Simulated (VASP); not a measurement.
# CaCd2As2 (P-3m1) in VASP: a series of runs

The runs below take CaCd2As2 through single point, with r2SCAN.

Program: VASP 6.6.1. These are calculated values, not measurements. Logs are shortened: lines on timing, memory, paths and dates and some standing lists are left out, and cuts for length are marked.

**1. The cell of the first run**

Symmetry: P-3m1, No. 164, trigonal system. The conventional cell has a = 4.466 Å, b = 4.466 Å, c = 7.289 Å, α = 90.00°, β = 90.00°, γ = 120.00°. Within 4.1 Å of Ca (site symmetry -3m) lie 6 As at 3.11 Å and 6 Cd at 3.71 Å. Within 3.8 Å of Cd (site symmetry 3m) lie 4 As at 2.74 to 2.87 Å and 3 Cd at 3.23 Å and 3 Ca at 3.71 Å. As (site symmetry 3m) has 4 Cd at 2.74 to 2.87 Å and 3 Ca at 3.11 Å within 3.6 Å.

**2. Single point, r2SCAN**

POSCAR reads:

```
CaCd2As2
1.0
    4.4657438122      0.0000000029      0.0000000000
   -2.2328719086      3.8674475867      0.0000000000
    0.0000000000      0.0000000000      7.2890121100
Ca Cd As
1 2 2
Direct
    0.0000000000      0.0000000000      0.0000000000
    0.3333333333      0.6666666667      0.6338824323
    0.6666666667      0.3333333333      0.3661175677
    0.3333333333      0.6666666667      0.2398041708
    0.6666666667      0.3333333333      0.7601958292
```

INCAR.step1 reads:

```
SYSTEM = CaCd2As2
ALGO = Normal ; EDIFF = 1E-4
ENCUT = 520 ; GGA = PE
ISMEAR = -1 ; LASPH = .TRUE.
LCHARG = .FALSE. ; LREAL = .FALSE.
LWAVE = .TRUE. ; NBANDS = 30
NELM = 80 ; PREC = Accurate
SIGMA = 0.02
```

INCAR.step2 reads:

```
SYSTEM = CaCd2As2
ALGO = Normal ; EDIFF = 1E-7
ENCUT = 520 ; ISIF = 2
ISMEAR = -1 ; ISTART = 1
LASPH = .TRUE. ; LCHARG = .TRUE.
LELF = .TRUE. ; LMIXTAU = .TRUE.
LREAL = .FALSE. ; LVHAR = .TRUE.
LWAVE = .FALSE. ; METAGGA = R2SCAN
NBANDS = 30 ; NELM = 80
PREC = Accurate ; SIGMA = 0.02
```

KPOINTS reads:

```
k-points
0
G
  6 6 4
  0 0 0
```

Potentials or basis: VASP PAW PBE potentials, release 64 (Ca_sv, Cd, As).

On the command line:

```bash
$ cat potpaw_PBE.64/Ca_sv/POTCAR potpaw_PBE.64/Cd/POTCAR potpaw_PBE.64/As/POTCAR > POTCAR
$ cp INCAR.step1 INCAR
$ mpirun -np 1 vasp_std > vasp.out
$ cp INCAR.step2 INCAR
$ mpirun -np 1 vasp_std > vasp.out
```

OUTCAR:

```text
SYSTEM = CaCd2As2
   EDIFF = 1E-7
   ENCUT = 520
   ISIF = 2
   ISMEAR = -1
   ISTART = 1
   LASPH = .TRUE.
   LREAL = .FALSE.
   METAGGA = R2SCAN
   NELM = 80
   PREC = Accurate

 ion  position               nearest neighbor table
   1  0.000  0.000  0.000-
   2  0.333  0.667  0.634-   5 2.74   5 2.74   5 2.74   4 2.87   3 3.23   3 3.23   3 3.23
   3  0.667  0.333  0.366-   4 2.74   4 2.74   4 2.74   5 2.87   2 3.23   2 3.23   2 3.23
   4  0.333  0.667  0.240-   3 2.74   3 2.74   3 2.74   2 2.87
   5  0.667  0.333  0.760-   2 2.74   2 2.74   2 2.74   3 2.87

  LATTYP: Found a hexagonal cell.
 ALAT       =     4.4657438122
 C/A-ratio  =     1.6322056115

  Lattice vectors:

 A1 = (   4.4657438122,   0.0000000029,   0.0000000000)
 A2 = (  -2.2328719086,   3.8674475867,   0.0000000000)
 A3 = (   0.0000000000,   0.0000000000,   7.2890121100)

Analysis of symmetry for initial positions (statically):
=====================================================================
 Subroutine PRICEL returns:
 Original cell was already a primitive cell.

 Routine SETGRP: Setting up the symmetry group for a
 hexagonal supercell.

 Subroutine GETGRP returns: Found 12 space group operations
 (whereof 12 operations were pure point group operations)
 out of a pool of 24 trial point group operations.

The static configuration has the point symmetry D_3d.

Analysis of symmetry for dynamics (positions and initial velocities):
=====================================================================
 Subroutine PRICEL returns:
 Original cell was already a primitive cell.

 Routine SETGRP: Setting up the symmetry group for a
 hexagonal supercell.

 Subroutine GETGRP returns: Found 12 space group operations
 (whereof 12 operations were pure point group operations)
 out of a pool of 24 trial point group operations.

The dynamic configuration has the point symmetry D_3d.

 Subroutine INISYM returns: Found 12 space group operations
 (whereof 12 operations are pure point group operations),
 and found     1 'primitive' translations

----------------------------------------------------------------------------------------

                                     Primitive cell

  volume of cell :     125.8887

  direct lattice vectors                    reciprocal lattice vectors
     4.465743812  0.000000003  0.000000000     0.223926862  0.129284234  0.000000000
    -2.232871909  3.867447587  0.000000000    -0.000000000  0.258568469  0.000000000
     0.000000000  0.000000000  7.289012110     0.000000000  0.000000000  0.137192803

  length of vectors
     4.465743812  4.465743812  7.289012110     0.258568469  0.258568469  0.137192803

  position of ions in fractional coordinates (direct lattice)
     0.000000000  0.000000000  0.000000000
     0.333333333  0.666666667  0.633882432
     0.666666667  0.333333333  0.366117568
     0.333333333  0.666666667  0.239804171
     0.666666667  0.333333333  0.760195829

  ion indices of the primitive-cell ions
   primitive index   ion index
                 1           1
                 2           2
                 3           3
                 4           4
                 5           5

----------------------------------------------------------------------------------------

 KPOINTS: k-points

Automatic generation of k-mesh.
 Grid dimensions read from file:
 generate k-points for:    6    6    4

 Generating k-lattice:

  Cartesian coordinates                     Fractional coordinates (reciprocal lattice)
     0.037321144  0.021547372  0.000000000     0.166666667  0.000000000  0.000000000
    -0.000000000  0.043094745  0.000000000     0.000000000  0.166666667  0.000000000
     0.000000000  0.000000000  0.034298201     0.000000000  0.000000000  0.250000000

  Length of vectors
     0.043094745  0.043094745  0.034298201

  Shift w.r.t. Gamma in fractional coordinates (k-lattice)
     0.000000000  0.000000000  0.000000000

 Subroutine IBZKPT returns following result:
 ===========================================

 Found     24 irreducible k-points:

 Following reciprocal coordinates:
            Coordinates               Weight
  0.000000  0.000000  0.000000      1.000000
  0.166667 -0.000000  0.000000      6.000000
  0.333333 -0.000000  0.000000      6.000000
  0.500000 -0.000000  0.000000      3.000000
  0.166667  0.166667  0.000000      6.000000
  0.333333  0.166667  0.000000     12.000000
[... 16 lines left out ...]
  0.333333  0.166667  0.500000     12.000000
  0.333333  0.333333  0.500000      2.000000
   k-points           NKPTS =     24   k-points in BZ     NKDIM =     24   number of bands    NBANDS=     30
   number of dos      NEDOS =    301   number of ions     NIONS =      5
   total plane-waves  NPLWV =  69984
   dimension x,y,z NGX =    36 NGY =   36 NGZ =   54
   dimension x,y,z NGXF=    72 NGYF=   72 NGZF=  108
   ions per type =               1   2   2
   NGX,Y,Z   is equivalent  to a cutoff of  13.40, 13.40, 12.32 a.u.
   NGXF,Y,Z  is equivalent  to a cutoff of  26.80, 26.80, 24.63 a.u.
 SYSTEM =  CaCd2As2
   PREC   = accura    normal or accurate (medium, high low for compatibility)
   ISTART =      1    job   : 0-new  1-cont  2-samecut
   ICHARG =      0    charge: 1-file 2-atom 10-const
   ISPIN  =      1    spin polarized calculation?
   LNONCOLLINEAR =      F non collinear calculations
   LSORBIT =      F    spin-orbit coupling
   LASPH  =      T    aspherical Exc in radial PAW
   ENCUT  =  520.0 eV  38.22 Ry    6.18 a.u.   8.30  8.30 13.55*2*pi/ulx,y,z
   NELM   =     80;   NELMIN=  2; NELMDL=  0     # of ELM steps
   EDIFF  = 0.1E-06   stopping-criterion for ELM
   LREAL  =      F    real-space projection
   EDIFFG = 0.1E-05   stopping-criterion for IOM
   NSW    =      0    number of steps for IOM
   IBRION =     -1    ionic relax: 0-MD 1-quasi-New 2-CG
   NFREE  =      0    steps in history (QN), initial steepest desc. (CG)
   ISIF   =      2    stress and relaxation
   ISYM   =      2    0-nonsym 1-usesym 2-fastsym
   POTIM  = 0.5000    time-step for ionic-motion
   TEBEG  =    0.0;   TEEND  =   0.0 temperature during run
   PSTRESS=    0.0 pullay stress
   NELECT =      44.0000    total number of electrons
   NUPDOWN=      -1.0000    fix difference up-down
   EMIN   =  10.00;   EMAX   =-10.00  energy-range for DOS
   EFERMI =   0.00;   METHOD = LEGACY
   ISMEAR =    -1;   SIGMA  =   0.02  broadening in eV -4-tet -1-fermi 0-gaus
   EFERMI_NEDOS =   21; number of points for ismear=-14 and -15
   IALGO  =     38    algorithm
   IMIX   =      4    mixing-type and parameters
     AMIX     =   0.40;   BMIX     =  1.00
     AMIX_MAG =   1.60;   BMIX_MAG =  1.00
  volume/ion in A,a.u.               =      25.18       169.91
  Fermi-wavevector in a.u.,A,eV,Ry     =   1.153179  2.179192 18.093326  1.329822
  Thomas-Fermi vector in A             =   2.289825
   LORBIT       =      0    0 simple, 1 ext, 2 COOP (PROOUT), +10 PAW based schemes
   METAGGA = R2SCAN    functional components
   LHFCALC =     F    Hartree Fock is set to
   AEXX    =    0.0000 exact exchange contribution
   IVDW    =     0    specifies the selected vdW correction
   LEPSILON=     F    determine dielectric tensor
   LRPA    =     F    only Hartree local field effects (RPA)
 non-spin polarized calculation
  energy-cutoff  :      520.00
  volume of cell :      125.89
 maximum number of plane-waves:      3408
 NGX is ok and might be reduce to    36
   NGX = 17   NGY = 17   NGZ = 27

 number of electron      44.0000002 magnetization

 Free energy of the ion-electron system (eV)
  ---------------------------------------------------
  ext. energy  EPLUGINS =         0.00000000
  ---------------------------------------------------
  free energy    TOTEN  =       -80.30973358 eV

  energy without entropy =      -80.30973358  energy(sigma->0) =      -80.30973358

 E-fermi :   3.1022     XC(G=0): -10.0683

 val. band max:        2.7726357508   @ k =   0.0000   0.0000   0.0000
 cond. band min:       3.4176161397   @ k =   0.0000   0.0000   0.0000
 fundamental gap:      0.6449803888
 Fermi energy:         3.1021826862

 k-point     1 :       0.0000    0.0000    0.0000
  band No.  band energies     occupation
      1     -40.2133      2.00000
      2     -20.3673      2.00000
      3     -20.3151      2.00000
      4     -20.3150      2.00000
      5      -8.8701      2.00000
      6      -8.3296      2.00000
[... 22 lines left out ...]
     29       6.6962      0.00000
     30       7.6728      0.00000

 k-point     2 :       0.1667   -0.0000    0.0000
  band No.  band energies     occupation
      1     -40.2129      2.00000
      2     -20.3651      2.00000
      3     -20.3239      2.00000
      4     -20.3170      2.00000
      5      -8.7445      2.00000
      6      -8.3026      2.00000
[... 22 lines left out ...]
     29       6.5672      0.00000
     30       7.8156      0.00000

 k-point     3 :       0.3333   -0.0000    0.0000
  band No.  band energies     occupation
      1     -40.2121      2.00000
      2     -20.3609      2.00000
      3     -20.3414      2.00000
      4     -20.3208      2.00000
      5      -8.4831      2.00000
      6      -8.2655      2.00000
[... 22 lines left out ...]
     29       7.3207      0.00000
     30       7.9242      0.00000

 k-point     4 :       0.5000   -0.0000    0.0000
  band No.  band energies     occupation
      1     -40.2117      2.00000
      2     -20.3590      2.00000
      3     -20.3499      2.00000
      4     -20.3228      2.00000
      5      -8.3224      2.00000
      6      -8.2842      2.00000
[... 616 lines left out ...]
     29       7.2573      0.00000
     30       7.6132      0.00000

 k-point    23 :       0.3333    0.1667    0.5000
  band No.  band energies     occupation
      1     -40.2117      2.00000
      2     -20.3588      2.00000
      3     -20.3455      2.00000
      4     -20.3274      2.00000
      5      -8.3021      2.00000
      6      -8.2745      2.00000
[... 22 lines left out ...]
     29       7.4107      0.00000
     30       8.0694      0.00000

 k-point    24 :       0.3333    0.3333    0.5000
  band No.  band energies     occupation
      1     -40.2115      2.00000
      2     -20.3576      2.00000
      3     -20.3392      2.00000
      4     -20.3392      2.00000
      5      -8.2560      2.00000
      6      -8.2560      2.00000
[... 22 lines left out ...]
     29       7.6903      0.00000
     30       7.6903      0.00000

------------------------ aborting loop because EDIFF is reached ----------------------------------------

  FORCE on cell =-STRESS in cart. coord.  units (eV):
  Direction    XX          YY          ZZ          XY          YZ          ZX
  --------------------------------------------------------------------------------------
  -------------------------------------------------------------------------------------
  Total       -1.4902018     -1.4902018     -1.2395258     -0.0000000     -0.0000000      0.0000000
  in kB      -18.9656944    -18.9656944    -15.7753580     -0.0000000     -0.0000000      0.0000000
  external PRESSURE =     -17.9022489 kB  Pullay stress =       0.0000000 kB

 VOLUME and BASIS-vectors are now :
 -----------------------------------------------------------------------------
  energy-cutoff  :      520.00
  volume of cell :      125.89
      direct lattice vectors                 reciprocal lattice vectors
     4.465743812  0.000000003  0.000000000     0.223926862  0.129284234  0.000000000
    -2.232871909  3.867447587  0.000000000    -0.000000000  0.258568469  0.000000000
     0.000000000  0.000000000  7.289012110     0.000000000  0.000000000  0.137192803

 POSITION                                       TOTAL-FORCE (eV/Angst)
 -----------------------------------------------------------------------------------
      0.00000      0.00000      0.00000        -0.000000      0.000000      0.000000
     -0.00000      2.57830      4.62038         0.000000      0.000000      0.004877
      2.23287      1.28915      2.66864         0.000000      0.000000     -0.004877
     -0.00000      2.57830      1.74794        -0.000000     -0.000000     -0.010124
      2.23287      1.28915      5.54108        -0.000000     -0.000000      0.010124
 -----------------------------------------------------------------------------------
    total drift:                                0.000000     -0.000000     -0.000000

  FREE ENERGIE OF THE ION-ELECTRON SYSTEM (eV)
  ---------------------------------------------------
  free  energy   TOTEN  =       -80.3097335778 eV

  energy  without entropy=      -80.3097335765  energy(sigma->0) =      -80.30973358
```

It took 3 min on 1 thread of Intel Xeon 6975P-C (Granite Rapids), shared host; peak memory 0.33 GiB.

What came out:

```yaml
Free_energy: -80.3097 eV
Pressure: -1.8 GPa
Largest_force: 0.010 eV/Å
Band_gap_on_the_k_mesh: 0.65 eV
```

Forces in eV/Å, atoms in the order of the input:
```
Ca   0.000  0.000  0.000
Cd   0.000  0.000  0.005
Cd   0.000  0.000 -0.005
As   0.000  0.000 -0.010
As   0.000  0.000  0.010
```

Caveat: semilocal functionals underestimate gaps, and a narrow one can read as zero; the PAW data sets were made with another functional, which shifts forces and pressure a little.

**3. Single point, r2SCAN**

This run uses another cell than the first one, of 25.66 Å³/atom.

POSCAR reads:

```
CaCd2As2
1.0
    4.4941888107     -0.0000000029      0.0000000000
   -2.2470944028      3.8920816809      0.0000000000
    0.0000000000      0.0000000000      7.3354401900
Ca Cd As
1 2 2
Direct
    0.0000000000      0.0000000000      0.0000000000
    0.3333333333      0.6666666667      0.6339303605
    0.6666666667      0.3333333333      0.3660696395
    0.3333333333      0.6666666667      0.2412338344
    0.6666666667      0.3333333333      0.7587661656
```

INCAR.step1 reads:

```
SYSTEM = CaCd2As2
PREC = Accurate
ENCUT = 520
ISMEAR = -1
SIGMA = 0.02
LREAL = .FALSE.
LASPH = .TRUE.
NELM = 60
NBANDS = 30
GGA = PE
ALGO = Normal
EDIFF = 1E-4
LWAVE = .TRUE.
LCHARG = .FALSE.
```

INCAR.step2 reads:

```
SYSTEM = CaCd2As2
PREC = Accurate
ENCUT = 520
EDIFF = 1E-6
ISMEAR = -1
SIGMA = 0.02
LREAL = .FALSE.
LASPH = .TRUE.
NELM = 60
ALGO = Normal
ISIF = 2
LWAVE = .FALSE.
LCHARG = .FALSE.
METAGGA = R2SCAN
LMIXTAU = .TRUE.
NBANDS = 30
ISTART = 1
```

KPOINTS reads:

```
Automatic mesh
0
G
  6 6 4
  0 0 0
```

Potentials or basis: VASP PAW PBE potentials, release 64 (Ca_sv, Cd, As).

On the command line:

```bash
$ cat potpaw_PBE.64/Ca_sv/POTCAR potpaw_PBE.64/Cd/POTCAR potpaw_PBE.64/As/POTCAR > POTCAR
$ cp INCAR.step1 INCAR
$ mpirun -np 1 vasp_std > vasp.out
$ cp INCAR.step2 INCAR
$ mpirun -np 1 vasp_std > vasp.out
```

Wall time 2.3 min (1 thread of Intel Xeon 6975P-C (Granite Rapids), shared host); peak memory 0.33 GiB.

The run converged. Its results:

```yaml
Free_energy: -80.2761 eV
Pressure: -2.7 GPa
Largest_force: 0.015 eV/Å
Band_gap_on_the_k_mesh: 0.58 eV
```

Forces on the atoms (eV/Å):
```
Ca   0.000  0.000  0.000
Cd   0.000  0.000  0.008
Cd   0.000  0.000 -0.008
As   0.000  0.000 -0.015
As   0.000  0.000  0.015
```

Stress tensor (GPa, compression positive):
```
-2.82  0.00  0.00
 0.00 -2.82  0.00
 0.00  0.00 -2.34
```

Levels at points of the mesh, in eV from the valence-band top:
```csv
k point,band 18,band 19,band 20,band 21,band 22,band 23,band 24,band 25,band 26,band 27
"(0.00, 0.00, 0.00)",-1.16,-1.16,-0.08,0.00,0.00,0.58,0.91,2.78,3.00,3.00
"(0.50, 0.00, 0.00)",-4.03,-2.82,-2.05,-1.89,-1.19,1.34,2.52,3.00,4.38,4.40
"(0.00, 0.00, 0.50)",-1.90,-0.76,-0.76,-0.57,-0.57,0.89,1.82,3.05,3.05,4.12
"(0.50, 0.00, 0.50)",-4.64,-2.14,-2.07,-1.14,-1.00,1.83,2.01,2.09,2.64,3.96
```

Caveat: semilocal functionals underestimate gaps, and a narrow one can read as zero; the PAW data sets were made with another functional, which shifts forces and pressure a little. A k mesh can miss the band edges.
